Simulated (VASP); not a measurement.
K$_{2}$S (antifluorite): computed properties

Calculation: PBE GGA, VASP's PBE PAW potentials (set 64) (plane waves; VASP).

space group: Fm-3m (225)
cell: a = b = c = 7.4595 Å, α = β = γ = 90.00°
volume per atom: 34.59 Å³/atom
band gap (over mesh and band path): 2.32 eV
smallest direct gap (over mesh and band path): 2.50 eV
Hill bulk modulus: 18.7 GPa
Hill shear modulus: 9.8 GPa
Poisson's ratio: 0.277
band-edge character: indirect, X to Γ
density: 1.76 g/cm³
optical Γ-point spectrum (without LO–TO splitting): 124 (×3), 157 (×3) cm⁻¹
C11: 34.6 GPa
C12: 10.7 GPa
C44: 8.6 GPa

Space group Fm-3m (No. 225); a = b = c = 7.459 Å, α = β = γ = 90.00°

```
atom  site  symmetry       x       y       z
----  ----  --------  ------  ------  ------
K       8c      -43m  0.2500  0.2500  0.2500
S       4a      m-3m  0.0000  0.0000  0.0000
```
(The calculation used a cell of 3 atoms; values per cell refer to that cell.)

Measured: a 7.391 Å (computed value off by +0.9 %), as given by Syrotyuk et al., Condensed Matter Physics (2015), arXiv:1510.06546. The calculation is for a static lattice, while the measured a holds thermal and zero-point effects, which are part of the difference.

The compound is K2S in the antifluorite structure. It was relaxed first. Symmetry was kept, so distortions that lower it aren't found.
